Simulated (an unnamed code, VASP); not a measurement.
# Sn24O47 (V_O hop (2.9 A)): VASP beside the unnamed code, part 2 of 2

Aim: how closely do two programs agree when they are given the same cell, functional and k mesh? The cell is taken from a series of runs on this material, whose earlier steps may have relaxed, scaled, displaced or heated it; both programs get it as it stands.

VASP 6.6.1 and the unnamed code.

So far. Step 3 (VASP: single point, PBEsol, pair 1): The run ends at a pressure of -3.50 GPa, with forces up to 0.056 eV/Å.

## 5. The unnamed code: single point, PBEsol, pair 2

Level of this step: the unnamed code beside VASP: Kohn-Sham DFT, plane waves, PBEsol (unnamed code).

A single point takes one fixed geometry, so differences don't come from the geometry; what else differs is listed under the comparison.

The cell is taken from a series of runs on this material, whose earlier steps may have relaxed, scaled, displaced or heated it; both programs get it as it stands.

Input file input.yaml:

```yaml
crystal:
  lattice:
    - [9.53680188, 0.0, 0.0]
    - [0.0, 9.53680188, 0.0]
    - [0.0, 0.0, 9.63728464]
  atoms:
    - { symbol: Sn, position: [0.23693502, 0.23653396, 0.15185647] }
    - { symbol: Sn, position: [-0.00391817, -0.00431468, -0.00254553] }
    - { symbol: O, position: [0.104168, 0.40310195, 0.16897346] }
    - { symbol: O, position: [0.40345882, 0.10371597, 0.16897865] }
    - { symbol: O, position: [0.14834613, 0.14800293, -0.0105592] }
    - { symbol: O, position: [0.3446799, 0.34422988, 0.00216528] }
    - { symbol: Sn, position: [0.23704421, 0.236647, 0.51401138] }
    - { symbol: Sn, position: [0.00045503, 4.5e-05, 0.33293842] }
    - { symbol: O, position: [0.10422498, 0.40315943, 0.49699955] }
    - { symbol: O, position: [0.40351372, 0.10377933, 0.49698871] }
    - { symbol: O, position: [0.16243888, 0.16207029, 0.33296333] }
    - { symbol: O, position: [0.39737554, 0.58765326, 0.49385283] }
    - { symbol: Sn, position: [0.25227002, 0.2518737, 0.83295166] }
    - { symbol: Sn, position: [-0.00387251, -0.00427932, 0.66843156] }
    - { symbol: O, position: [0.09762074, 0.40327787, 0.83297258] }
    - { symbol: O, position: [0.40362219, 0.0971675, 0.83297414] }
    - { symbol: O, position: [0.14839941, 0.14804949, 0.67635566] }
    - { symbol: O, position: [0.34472316, 0.34427175, 0.66377103] }
    - { symbol: Sn, position: [0.24928894, 0.75022768, 0.16682786] }
    - { symbol: Sn, position: [0.00068871, 0.50087852, -0.00076271] }
    - { symbol: O, position: [0.10102115, 0.90920454, 0.16637223] }
    - { symbol: O, position: [0.39704888, 0.58730248, 0.1722399] }
    - { symbol: O, position: [0.15432355, 0.65304914, 0.00040906] }
    - { symbol: O, position: [0.34895474, 0.84578993, 0.00131843] }
    - { symbol: Sn, position: [0.24930355, 0.75028369, 0.49916167] }
    - { symbol: Sn, position: [-0.00024369, 0.5008589, 0.33298665] }
    - { symbol: O, position: [0.10100002, 0.90920084, 0.49952444] }
    - { symbol: O, position: [0.15031646, 0.65601686, 0.33300364] }
    - { symbol: O, position: [0.34958671, 0.84519634, 0.3329782] }
    - { symbol: Sn, position: [0.25120615, 0.7502248, 0.83298086] }
    - { symbol: Sn, position: [0.00070262, 0.50094632, 0.66673036] }
    - { symbol: O, position: [0.0949011, 0.89912132, 0.83295609] }
    - { symbol: O, position: [0.4017634, 0.59367012, 0.83303413] }
    - { symbol: O, position: [0.15437646, 0.65304667, 0.6655344] }
    - { symbol: O, position: [0.34887403, 0.8459608, 0.66468877] }
    - { symbol: Sn, position: [0.75063187, 0.24889156, 0.16682812] }
    - { symbol: Sn, position: [0.50128403, 0.00028819, -0.00076319] }
    - { symbol: O, position: [0.58775304, 0.39671121, 0.17224167] }
    - { symbol: O, position: [0.90954928, 0.10056346, 0.16637827] }
    - { symbol: O, position: [0.65340502, 0.1539706, 0.00041006] }
    - { symbol: O, position: [0.84623781, 0.34850318, 0.00131569] }
    - { symbol: Sn, position: [0.75068876, 0.24890356, 0.49916133] }
    - { symbol: Sn, position: [0.50126668, -0.00064877, 0.33298679] }
    - { symbol: O, position: [0.5881199, 0.39704125, 0.49385355] }
    - { symbol: O, position: [0.90954898, 0.10053513, 0.49952194] }
    - { symbol: O, position: [0.65634921, 0.14998209, 0.33300169] }
    - { symbol: O, position: [0.84566263, 0.3491183, 0.33297652] }
    - { symbol: Sn, position: [0.75062371, 0.25080648, 0.83298155] }
    - { symbol: Sn, position: [0.50134409, 0.00030891, 0.66672911] }
    - { symbol: O, position: [0.59410623, 0.40141166, 0.83303228] }
    - { symbol: O, position: [0.89946561, 0.09444649, 0.83295242] }
    - { symbol: O, position: [0.65339136, 0.15403146, 0.6655349] }
    - { symbol: O, position: [0.84641002, 0.34842038, 0.6646932] }
    - { symbol: Sn, position: [0.75457688, 0.75416714, 0.16436983] }
    - { symbol: Sn, position: [0.49823525, 0.49783397, 0.00080181] }
    - { symbol: O, position: [0.59711468, 0.90447353, 0.16598717] }
    - { symbol: O, position: [0.90482958, 0.59665457, 0.16598841] }
    - { symbol: O, position: [0.65105458, 0.65069877, 0.0040924] }
    - { symbol: O, position: [0.84523214, 0.84477738, -0.00300269] }
    - { symbol: Sn, position: [0.75458656, 0.75417798, 0.50160782] }
    - { symbol: Sn, position: [0.51681612, 0.51643594, 0.33305046] }
    - { symbol: O, position: [0.59709643, 0.90441137, 0.49997614] }
    - { symbol: O, position: [0.9047644, 0.59663992, 0.49997377] }
    - { symbol: O, position: [0.66183181, 0.66148127, 0.33297624] }
    - { symbol: O, position: [0.84948223, 0.84901271, 0.33296693] }
    - { symbol: Sn, position: [0.74459667, 0.74419476, 0.83299999] }
    - { symbol: Sn, position: [0.49830964, 0.49790757, 0.66528219] }
    - { symbol: O, position: [0.59640204, 0.90138525, 0.83299784] }
    - { symbol: O, position: [0.90173957, 0.59595119, 0.83300056] }
    - { symbol: O, position: [0.65110164, 0.65075593, 0.66196268] }
    - { symbol: O, position: [0.84526608, 0.84480018, 0.66898298] }
total_charge: 2
basis:
  ecutwfc: 420
  xc_grid: 2
hamiltonian:
  xc: pbesol
kpoints:
  mp_grid: { grid: [2, 2, 2], shift: [0.5, 0.5, 0.5] }
scf:
  occupations: { method: fixed }
  max_iter: 150
output:
  forces: true
  eigenvalues: true
checkpoint:
  write: "../qp2.end.mesh.run"
  compress: false
  write_wavefunctions: false
  write_every: 100000
```

Run with:

```console
dft run input.yaml --threads 4 --pin off --max-ram 14131MiB --backend cpu --events-out ev --progress --plain --runs-dir out
```

Numbers of over 12 decimals in the logs are rounded to 6 here.

Output:

```text
[...]
Crystal: 71 atoms, lattice volume = 876.517 Å³
Basis set: ecut = 420 eV, 17113 PW (Γ), exchange–correlation on 128×128×144 points (8 copies of the dense FFT grid, shifted against one another)
Bands: 379, of which v1, the nominal top of the filled ones, is band 308 counted from 1 (307 counted from 0)
Symmetry: 1 space group operations
[...]
k-points: 4 of 8 (time reversal used)
[...]
SCF converged after 11 iterations
Free energy (F): -169175.347965 eV
[...]
Internal energy: -169175.347965 eV  (E = F + TS)
E sigma→0 (E₀):  -169175.347965 eV
Fermi energy:    8.821670 eV
[...]
k-point 2: bands = [... 304 lower, 8.4959, 8.5111, 8.5198, 8.8133, 10.6493, 11.7893, 12.1787, 12.4361, ... 45 higher]
  k-point 3: bands = [... 304 lower, 8.4959, 8.5112, 8.5198, 8.8133, 10.6493, 11.7893, 12.1787, 12.4361, ... 45 higher]
```

Elapsed: 99 s, on 4 threads of Arm Neoverse V1, shared host; peak memory 5.5 GiB.

## 6. VASP: single point, PBEsol, pair 2

The same cell, functional and mesh now go to VASP, with its own data sets.

Input file INCAR:

```
SYSTEM = Sn24O47
PREC = Accurate
ENCUT = 520
EDIFF = 1E-06
NELM = 120
ISMEAR = 0
SIGMA = 0.01
LREAL = Auto
ALGO = Normal
GGA = PS
NELECT = 616
NBANDS = 360
LORBIT = 11
LWAVE = .FALSE.
LCHARG = .FALSE.
ISIF = 2
ISYM = 0
LASPH = .TRUE.
GGA_COMPAT = .FALSE.
EFERMI = MIDGAP
KPAR = 4
```

Input file POSCAR:

```
Sn24O47
1.0
    9.5368018790      0.0000000000      0.0000000000
    0.0000000000      9.5368018790      0.0000000000
    0.0000000000      0.0000000000      9.6372846376
Sn O
24 47
Direct
    0.2369350198      0.2365339639      0.1518564708
    0.9960818274      0.9956853191      0.9974544652
    0.2370442054      0.2366470005      0.5140113753
    0.0004550285      0.0000449955      0.3329384233
    0.2522700220      0.2518737044      0.8329516620
    0.9961274870      0.9957206824      0.6684315613
    0.2492889427      0.7502276778      0.1668278601
    0.0006887120      0.5008785211      0.9992372927
    0.2493035475      0.7502836906      0.4991616669
    0.9997563125      0.5008588975      0.3329866517
    0.2512061452      0.7502248017      0.8329808581
    0.0007026186      0.5009463202      0.6667303554
    0.7506318705      0.2488915609      0.1668281179
    0.5012840270      0.0002881924      0.9992368106
    0.7506887639      0.2489035553      0.4991613303
    0.5012666806      0.9993512280      0.3329867938
    0.7506237119      0.2508064788      0.8329815463
    0.5013440898      0.0003089124      0.6667291071
    0.7545768801      0.7541671427      0.1643698296
    0.4982352532      0.4978339681      0.0008018141
    0.7545865617      0.7541779818      0.5016078246
    0.5168161153      0.5164359450      0.3330504597
    0.7445966711      0.7441947609      0.8329999902
    0.4983096351      0.4979075715      0.6652821890
    0.1041680031      0.4031019519      0.1689734572
    0.4034588215      0.1037159732      0.1689786489
    0.1483461253      0.1480029254      0.9894408016
    0.3446799019      0.3442298820      0.0021652836
    0.1042249841      0.4031594271      0.4969995518
    0.4035137211      0.1037793342      0.4969887076
    0.1624388757      0.1620702940      0.3329633329
    0.3973755447      0.5876532634      0.4938528250
    0.0976207406      0.4032778650      0.8329725780
    0.4036221947      0.0971674955      0.8329741387
    0.1483994066      0.1480494920      0.6763556586
    0.3447231585      0.3442717485      0.6637710331
    0.1010211523      0.9092045352      0.1663722282
    0.3970488818      0.5873024757      0.1722399026
    0.1543235467      0.6530491377      0.0004090637
    0.3489547376      0.8457899281      0.0013184344
    0.1010000188      0.9092008407      0.4995244368
    0.1503164568      0.6560168553      0.3330036427
    0.3495867117      0.8451963424      0.3329782000
    0.0949011018      0.8991213236      0.8329560874
    0.4017634031      0.5936701178      0.8330341347
    0.1543764553      0.6530466659      0.6655344008
    0.3488740252      0.8459607965      0.6646887675
    0.5877530392      0.3967112111      0.1722416667
    0.9095492758      0.1005634630      0.1663782725
    0.6534050158      0.1539706030      0.0004100606
    0.8462378060      0.3485031793      0.0013156915
    0.5881199011      0.3970412547      0.4938535476
    0.9095489765      0.1005351302      0.4995219426
    0.6563492103      0.1499820859      0.3330016872
    0.8456626276      0.3491183048      0.3329765226
    0.5941062264      0.4014116647      0.8330322803
    0.8994656110      0.0944464877      0.8329524159
    0.6533913647      0.1540314582      0.6655348963
    0.8464100229      0.3484203805      0.6646932025
    0.5971146809      0.9044735344      0.1659871730
    0.9048295827      0.5966545657      0.1659884119
    0.6510545814      0.6506987738      0.0040923999
    0.8452321443      0.8447773775      0.9969973149
    0.5970964311      0.9044113721      0.4999761432
    0.9047644015      0.5966399158      0.4999737750
    0.6618318072      0.6614812663      0.3329762367
    0.8494822270      0.8490127149      0.3329669255
    0.5964020354      0.9013852528      0.8329978381
    0.9017395748      0.5959511905      0.8330005552
    0.6511016421      0.6507559295      0.6619626802
    0.8452660770      0.8448001831      0.6689829834
```

Input file KPOINTS:

```
Points of the shifted mesh
8
Reciprocal
 0.2500000000  0.2500000000  0.2500000000 1
 0.2500000000  0.2500000000  0.7500000000 1
 0.2500000000  0.7500000000  0.2500000000 1
 0.2500000000  0.7500000000  0.7500000000 1
 0.7500000000  0.2500000000  0.2500000000 1
 0.7500000000  0.2500000000  0.7500000000 1
 0.7500000000  0.7500000000  0.2500000000 1
 0.7500000000  0.7500000000  0.7500000000 1
```

Potentials, in the order of the species: Sn_d and O (PBE family, release 64).

Run with:

```console
mpirun -np 8 vasp_std
```

Output:

```text
[banner, memory and clock lines left out]
running    8 mpi-ranks, on    1 nodes
[...]
[... a notice as in an earlier step ...]

 [... a notice as in an earlier step ...]

 LDA part: xc-table for (Slater+PW92), standard interpolation
 POSCAR, INCAR and KPOINTS ok, starting setup
[...]
entering main loop
       N       E                     dE             d eps       ncg     rms          rms(c)
DAV:   1     0.136892734964E+05    0.13689E+05   -0.23122E+05  5768   0.272E+03
DAV:   2     0.294850946590E+04   -0.10741E+05   -0.10328E+05  5760   0.856E+02
DAV:   3    -0.113681300276E+03   -0.30622E+04   -0.28928E+04  6104   0.349E+02
DAV:   4    -0.524796841402E+03   -0.41112E+03   -0.40232E+03  6744   0.135E+02
DAV:   5    -0.544262489471E+03   -0.19466E+02   -0.19221E+02  6888   0.292E+01BRMIX: very serious problems
 the old and the new charge density differ
 old charge density:   618.00000 new  616.00001
BRMIX: very serious problems
 the old and the new charge density differ
 old charge density:   618.00000 new  616.00001
BRMIX: very serious problems
 the old and the new charge density differ
 old charge density:   618.00000 new  616.00001
BRMIX: very serious problems
 the old and the new charge density differ
 old charge density:   618.00000 new  616.00001
    0.498E+01
DAV:   6    -0.480447350860E+03    0.63815E+02   -0.23489E+02  8760   0.708E+01    0.188E+01
DAV:   7    -0.481759999997E+03   -0.13126E+01   -0.29143E+01  6304   0.964E+00    0.114E+01
DAV:   8    -0.481353240200E+03    0.40676E+00   -0.50534E+00  7776   0.704E+00    0.320E+00
DAV:   9    -0.481082926680E+03    0.27031E+00   -0.18312E+00  8016   0.574E+00    0.737E-01
[...]
DAV:  15    -0.481092066259E+03   -0.18167E-05   -0.52569E-05  7944   0.294E-02    0.111E-02
DAV:  16    -0.481092067701E+03   -0.14418E-05   -0.19606E-05  6864   0.167E-02    0.638E-03
DAV:  17    -0.481092068014E+03   -0.31252E-06   -0.19029E-06  4064   0.807E-03
   1 F= -.48109207E+03 E0= -.48109207E+03  d E =0.000000E+00
```

OUTCAR, selected parts (step 6):

```text
 POSITION                                       TOTAL-FORCE (eV/Angst)
 -----------------------------------------------------------------------------------
      2.25960      2.25578      1.46348         0.007185      0.008333      0.024240
      9.49944      9.49565      9.61275         0.003179      0.001369     -0.010763
      2.26064      2.25686      4.95367        -0.002677      0.001824     -0.012493
      0.00434      0.00043      3.20862         0.000160     -0.002330      0.002865
      2.40585      2.40207      8.02739        -0.004745     -0.003692     -0.005486
      9.49987      9.49599      6.44187        -0.003892     -0.004700      0.016454
      2.37742      7.15477      1.60777         0.006867     -0.006859     -0.005606
      0.00657      4.77678      9.62993        -0.003018      0.004925     -0.008276
      2.37756      7.15531      4.81056         0.007374     -0.002112      0.001026
      9.53448      4.77659      3.20909        -0.008348      0.001071     -0.001933
      2.39570      7.15475      8.02767        -0.005551      0.003290      0.002790
      0.00670      4.77743      6.42547        -0.008754     -0.003398      0.000775
      7.15863      2.37363      1.60777        -0.009944      0.002448     -0.004067
      4.78065      0.00275      9.62993         0.008713     -0.001902     -0.006009
[...]
-----------------------------------------------------------------------------------
    total drift:                               -0.049563     -0.049507     -0.007218

  FREE ENERGIE OF THE ION-ELECTRON SYSTEM (eV)
  ---------------------------------------------------
  free  energy   TOTEN  =      -481.0920680136 eV

  energy  without entropy=     -481.0920680136  energy(sigma->0) =     -481.09206801
```

The run ends at a pressure of -3.42 GPa, with forces up to 0.034 eV/Å.

## 7. Differences

Both answers:

```tsv
quantity	unnamed code	VASP	difference
gap on the k mesh (eV)	1.802	1.783	+0.019
```

The largest component of a force difference here is 25 meV/Å. A gap on the mesh is an upper bound, since the band edges may lie between its points. The cell carries a charge of +2 e against a uniform background, so its pressure also hangs on how the neutralising background is counted, and in a defect's cell a gap may be the spacing between its levels.

## 8. Summary of results

| Property | Result |
| --- | --- |
| difference in gap on the k mesh (single point, PBEsol, pair 1) | 0.013 eV |
| r.m.s. force difference (single point, PBEsol, pair 1) | 11 meV/Å |
| difference in gap on the k mesh (single point, PBEsol, pair 2) | 0.019 eV |
| r.m.s. force difference (single point, PBEsol, pair 2) | 9.6 meV/Å |

**Reading.** The r.m.s. force difference is 11 meV/Å (single point, PBEsol, pair 1), within the 12 meV/Å picked in this series as the mark of a large difference. Such differences can come from data sets, numerical settings and the points named under the comparisons, not from the functional's error against experiment.

[Lines on the potential files, build, host, timing and source positions are cut from VASP's logs without a mark.]

[Logs are printed without paths, hosts, clocks, repeated set-up lines and the standing remarks that a program may print on its own settings, such as how far it seeks lower states.]

[Hosts, paths, dates, database ids (printed as entryN), source tags and the programs' standing remarks are cut or masked in the printed files.]

[VASP runs that did not converge can be left out without a line of their own.]
